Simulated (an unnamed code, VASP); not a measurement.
## GaP in two plane-wave programs

One calculation is typed for both programs; each brings its own data sets. How far apart do they land? The cell is taken from a series of runs on this material, whose earlier steps may have relaxed, scaled, displaced or heated it; both programs get it as it stands.

Main program and level: unnamed code; plane waves, with VASP 6.6.1 beside it; r2SCAN.

## Step 1: Set-up

It takes space group P6_3mc (No. 186, hexagonal). Conventional cell: a = 3.842 Å, b = 3.842 Å, c = 6.336 Å, α = 90.00°, β = 90.00°, γ = 120.00°. Ga has 4 P at 2.36 to 2.37 Å nearest. Nearest to P lie 4 Ga at 2.36 to 2.37 Å. Farther neighbours are not listed.

## Step 2: unnamed code: zone-centre phonons, r2SCAN

The unnamed code runs on its default PAW (the set named soft_2) files.

Second derivatives magnify differences that forces hide, and they need a tight electronic threshold.

File input.yaml:

```yaml
crystal:
  lattice:
    - [3.8420910549, 0.0, 0.0]
    - [-1.9210455275, 3.3273484572, 0.0]
    - [0.0, 0.0, 6.3363763841]
  atoms:
    - { symbol: Ga, position: [0.6666666667, 0.3333333333, 0.5000950957] }
    - { symbol: Ga, position: [0.3333333333, 0.6666666667, 9.50957e-05] }
    - { symbol: P, position: [0.6666666667, 0.3333333333, 0.8739049043] }
    - { symbol: P, position: [0.3333333333, 0.6666666667, 0.3739049043] }
kpoints:
  mp_grid: { grid: [9, 9, 4] }
hamiltonian:
  xc: r2scan
scf:
  occupations: { method: fixed }
output:
  eigenvalues: true
phonons:
  method: dfpt
  dielectric: true
  rigid_motions: translations
```

Command:

```bash
> dft run input.yaml --threads 8 --pin off --max-ram 16384MiB --backend cpu --events-out ev --progress --plain --runs-dir out
```

Numbers of over 12 decimals in the logs are rounded to 6 here.

Output:

```text
Engine: dft, aarch64-unknown-linux-gnu
Pseudopotentials: kind: paw
Pseudopotential: Ga, paw, valence charge 13, recommended cutoff 500 eV (meta_gga), Ga.paw
Pseudopotential: P, paw, valence charge 5, recommended cutoff 500 eV (meta_gga), P.paw
Functional definition: r2SCAN
  parameter k0 = 0.174
  parameter k1 = 0.065
  parameter a1 = 4.9479
  exchange = r2scan_x(k0 = k0, k1 = k1, a1 = a1)
  correlation = r2scan_c
Crystal: 4 atoms, lattice volume = 81.004 Å³
Basis set: ecut = 500 eV, 2033 PW (Γ), exchange–correlation on 150×150×240 points (125 copies of the dense FFT grid, shifted against one another)
Bands: 22, of which v1, the nominal top of the filled ones, is band 18 counted from 1 (17 counted from 0)
Symmetry: 12 space group operations
k-points: 95 of 324 (irreducible under 2 space group operations, time reversal used)
Non-local potential: Ga, projectors of the file, l = 0: 2, l = 1: 2, l = 2: 3, l = 3: 1
Non-local potential: P, projectors of the file, l = 0: 2, l = 1: 2, l = 2: 2
PAW form: soft (Blöchl's): semilocal exchange-correlation on the pseudo side does not see the compensation charge
PAW frozen core: Ga, regenerated for the run's functional (the file was generated under x = pbe(κ = 0.804, μ = 0.219515), c = pbe(β = 0.066725))
PAW frozen core: P, regenerated for the run's functional (the file was generated under x = pbe(κ = 0.804, μ = 0.219515), c = pbe(β = 0.066725))
PAW one-centre angular grid: Ga, 590 points (default); XC on 160 Gauss nodes
PAW one-centre angular grid: P, 302 points (default); XC on 160 Gauss nodes
Initial density: superposition of atomic densities (neutral atoms: chi_scale 0, normalization atom), corrected by the library's trained network
Initial wavefunctions: pseudopotential atomic-orbital guess
Functional: x = r2scan, c = r2scan; τ floored in thin density (d = 2e-4 eV/Å³)
SCF iter   1: F=—  HF=-9100.912025 eV  |F-HF|=—  |Δ(HF+E_count)|=         —  Δρ=8.85e-3  dr2=3.79e-2  dr2_τ=1.47e-2  ethr=1.77e-3  ⟨swp⟩=5.0  Hψ=8870  notcnv=0  defer=188
preconditioner: auto → Resta (q_TF=auto, 2.383 Å⁻¹)  ε∞=3.8  [insulator: Δε(μ)=1.658 eV  Ē_g=14.732 eV  n_scr=22 (ndim 8)  ℏωp=24.8 eV  f_vac=0.023  ε∞_Penn≈3.8]
SCF iter   2: F=—  HF=-9100.930270 eV  |F-HF|=—  |Δ(HF+E_count)|=   1.82e-2  Δρ=2.15e-3  dr2=2.14e-3  dr2_τ=1.93e-4  ethr=1.05e-4  ⟨swp⟩=2.8  Hψ=4872  notcnv=0  defer=188
SCF iter   3: F=—  HF=-9100.929157 eV  |F-HF|=—  |Δ(HF+E_count)|=   1.11e-3  Δρ=1.97e-3  dr2=1.32e-3  dr2_τ=2.49e-5  ethr=5.94e-6  ⟨swp⟩=2.3  Hψ=4031  notcnv=0  defer=188
SCF iter   4: F=—  HF=-9100.929288 eV  |F-HF|=—  |Δ(HF+E_count)|=   1.31e-4  Δρ=3.04e-4  dr2=4.41e-5  dr2_τ=1.78e-6  ethr=3.66e-6  ⟨swp⟩=2.0  Hψ=2282  notcnv=0  defer=188
SCF iter   5: F=—  HF=-9100.929304 eV  |F-HF|=—  |Δ(HF+E_count)|=   1.60e-5  Δρ=5.71e-5  dr2=2.28e-6  dr2_τ=2.30e-7  ethr=1.23e-7  ⟨swp⟩=2.0  Hψ=2702  notcnv=0  defer=182
SCF iter   6: F=—  HF=-9100.929305 eV  |F-HF|=—  |Δ(HF+E_count)|=   9.07e-7  Δρ=7.32e-6  dr2=6.74e-8  dr2_τ=1.32e-9  ethr=6.33e-9  ⟨swp⟩=2.7  Hψ=3660  notcnv=0  defer=180
SCF iter   7: F=—  HF=-9100.929305 eV  |F-HF|=—  |Δ(HF+E_count)|=   3.23e-8  Δρ=1.54e-6  dr2=1.81e-9  dr2_τ=5.75e-11  ethr=1.87e-10  ⟨swp⟩=2.0  Hψ=3800  notcnv=0  defer=180
SCF iter   8: F=-9100.929305 eV  HF=-9100.929305 eV  |F-HF|=1.64e-11  |Δ(HF+E_count)|=   1.21e-9  Δρ=3.19e-7  dr2=8.64e-11  dr2_τ=1.43e-12  ethr=1.00e-12  ⟨swp⟩=10.8  Hψ=15111  notcnv=0
SCF 1 converged in 8 iterations: F = -9100.929305 eV  dr2 = 8.64e-11
  greatest PAW one-centre occupation: 0.993 electrons in one spin orbital (limit 2), on the Ga atom at site 1 (counted from 0), in its partial waves of l = 2
NSCF: frozen V_eff on 4 k-points
DFPT response loops at Γ: preconditioner auto → Resta (q_TF=auto, 2.383 Å⁻¹)  ε∞=5.9 (no band partly filled); β = 1.00, the filter's whole step (`scf.mixing.beta` (0.50) is not read by the response loops at its default; to damp them type it under 1.00, their step now; it binds the ground state too); Broyden in place of MSR1
── the response to a field inside a basis, on 10×10×4 k-points: an SCF that follows is theirs, and a resumed run solves both again ──
Bands: 19, of which v1, the nominal top of the filled ones, is band 18 counted from 1 (17 counted from 0)
k-points: 60 of 400 (irreducible under 4 space group operations, time reversal used)
Initial density: handed on by an earlier stage of this run
Initial wavefunctions: pseudopotential atomic-orbital guess (no wavefunctions were taken with the density)
Eigensolver: Dense (60 Hₖ)
SCF iter   1: F=—  HF=-9100.918645 eV  |F-HF|=—  |Δ(HF+E_count)|=         —  Δρ=7.07e-5  dr2=1.81e-6  dr2_τ=7.01e-7  ethr=1.00e-1
preconditioner: auto → Resta (q_TF=auto, 2.383 Å⁻¹)  ε∞=4.4  [insulator: Δε(μ)=1.879 eV  Ē_g=13.363 eV  n_scr=22 (ndim 8)  ℏωp=24.8 eV  f_vac=0.021  ε∞_Penn≈4.4]
SCF iter   2: F=—  HF=-9100.918647 eV  |F-HF|=—  |Δ(HF+E_count)|=   2.51e-6  Δρ=4.23e-5  dr2=6.97e-7  dr2_τ=1.31e-7  ethr=5.04e-9
SCF iter   3: F=—  HF=-9100.918648 eV  |F-HF|=—  |Δ(HF+E_count)|=   6.81e-7  Δρ=2.17e-5  dr2=2.32e-7  dr2_τ=2.55e-8  ethr=1.94e-9
SCF iter   4: F=-9100.918648 eV  HF=-9100.918648 eV  |F-HF|=6.73e-9  |Δ(HF+E_count)|=   1.20e-7  Δρ=2.60e-6  dr2=5.76e-9  dr2_τ=6.92e-10  ethr=6.43e-10
SCF 1 converged in 4 iterations: F = -9100.918648 eV  dr2 = 5.76e-9
DFPT response loops at Γ: preconditioner auto → Resta (q_TF=auto, 2.383 Å⁻¹)  ε∞=5.7 (no band partly filled); β = 1.00, the filter's whole step (`scf.mixing.beta` (0.50) is not read by the response loops at its default; to damp them type it under 1.00, their step now; it binds the ground state too); Broyden in place of MSR1
WARN: field response: ε∞ stands inside a basis, on 10×10×4 points; the force constants stand on the 9×9×4 k-mesh, whose period is 9.20 times the interband length at k = (0.0000, 0.0000, 0.0000), direct gap 1.739 eV, under 14: take them and everything formed from them as unconverged, and compare with a denser kpoints.mp_grid
SCF converged after 8 iterations
Free energy (F): -9100.929305 eV
Harris-Foulkes:  -9100.929305 eV  (|F-HF|=1.64e-11)
Internal energy: -9100.929305 eV  (E = F + TS)
E sigma→0 (E₀):  -9100.929305 eV
Fermi energy:    6.998641 eV
--- Per-component energies (eV) ---
  E_band       = -135.529496
  E_kinetic    = 370.979819
  E_local      = -4411.109829  (includes V_loc(G=0)·N_el)
  E_nonlocal   = 920.982963
  E_hartree    = 2043.729341
  E_xc         = -241.951065
  E_vxc        = -249.616055  (∫ρ·V_xc dr)
  E_paw        = -5159.769893  (= ΣΔE_a)
  E_vpaw       = -866.243562  (= ΣTr[D̂ρ^β])
  E_aug_tail   = -0.000086  (compensation charges beyond the density's cutoff)
  E_vtau       = 12.018865  (kinetic-family band-sum trace: ∫τ·v_τ [+ j·A + Jᵃ·Aᵃ] dr)
  E_ewald      = -2622.302731
  E_core_change = -1.487824  (= ΣΔE_core)
  E_smearing   = -0.000000  (= −TS)
  E_closure    = 0.000000  (closes the sum)
  Σ components = -9100.929305   (vs F -9100.929305, Δ=0.00e0)
--- Band table (eV; the first three rows and the last of 95) ---
  k-point 0: bands = [... 14 lower, 5.6989, 6.8034, 6.9986, 6.9986, 8.7376, 9.3673, 10.9201, 10.9201]
  k-point 1: bands = [... 14 lower, 5.8527, 5.8527, 6.7580, 6.7580, 8.9446, 10.1698, 11.1415, 11.1415]
  k-point 2: bands = [... 14 lower, 6.2645, 6.2645, 6.2645, 6.2645, 9.5344, 9.5344, 11.7223, 11.7223]
  k-point 94: bands = [... 14 lower, 3.8388, 3.8388, 4.8213, 4.8213, 10.1423, 10.1423, 12.1767, 12.1767]
--- Phonons (Γ-DFPT): 4 representative perturbations + reference, on 95 of 324 k-points (Σ response iterations 28) ---
  k mesh reduced under 2 symmetry operations, with k and −k counted as one. Each operation leaves every solved perturbation unchanged. A smaller set is not considered because the functional reads the kinetic-energy density
  ASR residual: 2.161e-4 → 0.000e0 eV/Å²; symmetrization residual: 8.422e-6 eV/Å²
  ASR residual per site (eV/Å²): 1.15e-4 1.15e-4 2.16e-4 2.16e-4
  Γ frequencies (cm⁻¹): 0.00 0.00 0.00 81.82 81.82 233.57 350.89 350.89 357.24 360.44 360.44 374.96
  ε∞ (high-frequency dielectric tensor):
        9.056654    -0.000000     0.000000
       -0.000000     9.056654    -0.000000
        0.000000    -0.000000     9.436647
  ε⁰ (static dielectric tensor: ions relaxed, cell fixed):
       10.875584    -0.000000     0.000000
       -0.000000    10.875584    -0.000000
        0.000000    -0.000000    11.594244
  ε⁰ − ε∞ (ionic part):
        1.818929    -0.000000     0.000000
       -0.000000     1.818929    -0.000000
        0.000000    -0.000000     2.157598
  softest optical mode at Γ: 81.82 cm⁻¹; the repairs (sum rule, projections) moved no ω² at Γ by more than (1.67 cm⁻¹)²
  Born effective charges Z* (e; rows j = field, columns β = displacement):
    site 0:
         2.04240   -0.00000    0.00000
        -0.00000    2.04240   -0.00000
         0.00000    0.00000    2.20471
    site 1:
         2.04240   -0.00000    0.00000
        -0.00000    2.04240    0.00000
         0.00000   -0.00000    2.20471
    site 2:
        -2.04240    0.00000   -0.00000
         0.00000   -2.04240   -0.00000
        -0.00000   -0.00000   -2.20471
    site 3:
        -2.04240    0.00000   -0.00000
         0.00000   -2.04240    0.00000
        -0.00000    0.00000   -2.20471
  Z* charge neutrality: 2.340e-2 e pre-enforcement
  solved inside a basis spanned on kpoints, on 10×10×4 k-points, its susceptibility summed on 14×14×8: ε∞ is read to err by 5.1e-2, Z* by 2.8e-2 e (field_mesh: kpoints solves on kpoints); Z* is corrected for what the basis lacks
  optical modes at Γ without the LO–TO term, one row a degenerate level:
      ω (cm⁻¹)  modes    IR ((D/Å)²/amu)
         81.82      2             0.0000
        233.57      1             0.0000
        350.89      2             0.0000
[...]
optical modes at Γ + LO–TO along q̂ = [1.0000, 0.0000, 0.0000]:
      ω (cm⁻¹)  modes    IR ((D/Å)²/amu)
[...]
optical modes at Γ + LO–TO along q̂ = [0.0000, 1.0000, 0.0000]:
      ω (cm⁻¹)  modes    IR ((D/Å)²/amu)
[...]
374.96      1             0.0000
        394.98      1             8.9747
  optical modes at Γ + LO–TO along q̂ = [0.0000, 0.0000, 1.0000]:
      ω (cm⁻¹)  modes    IR ((D/Å)²/amu)
         81.82      2             0.0000
        233.57      1             0.0000
        350.89      2             0.0000
        360.44      2            17.9494
        374.96      1             0.0000
        395.98      1            10.4578
```

It took 3.1 min on 8 threads of Arm Neoverse N1, shared host; peak memory 2.3 GiB.

In the SCF lines HF is the Harris–Foulkes energy and dr2 the Hartree energy of the density residual, in eV; the loop may stop once dr2 is under the threshold and the program's other checks hold. Hψ counts applications of the Hamiltonian.

[end of part 1 of 2]

[Lines on the potential files, build, host, timing and source positions are cut from VASP's logs without a mark.]

[Logs are printed without paths, hosts, clocks, repeated set-up lines and the standing remarks that a program may print on its own settings, such as how far it seeks lower states.]

[Hosts, paths, dates, database ids (printed as entryN), source tags and the programs' standing remarks are cut or masked in the printed files.]

[VASP runs that did not converge can be left out without a line of their own.]
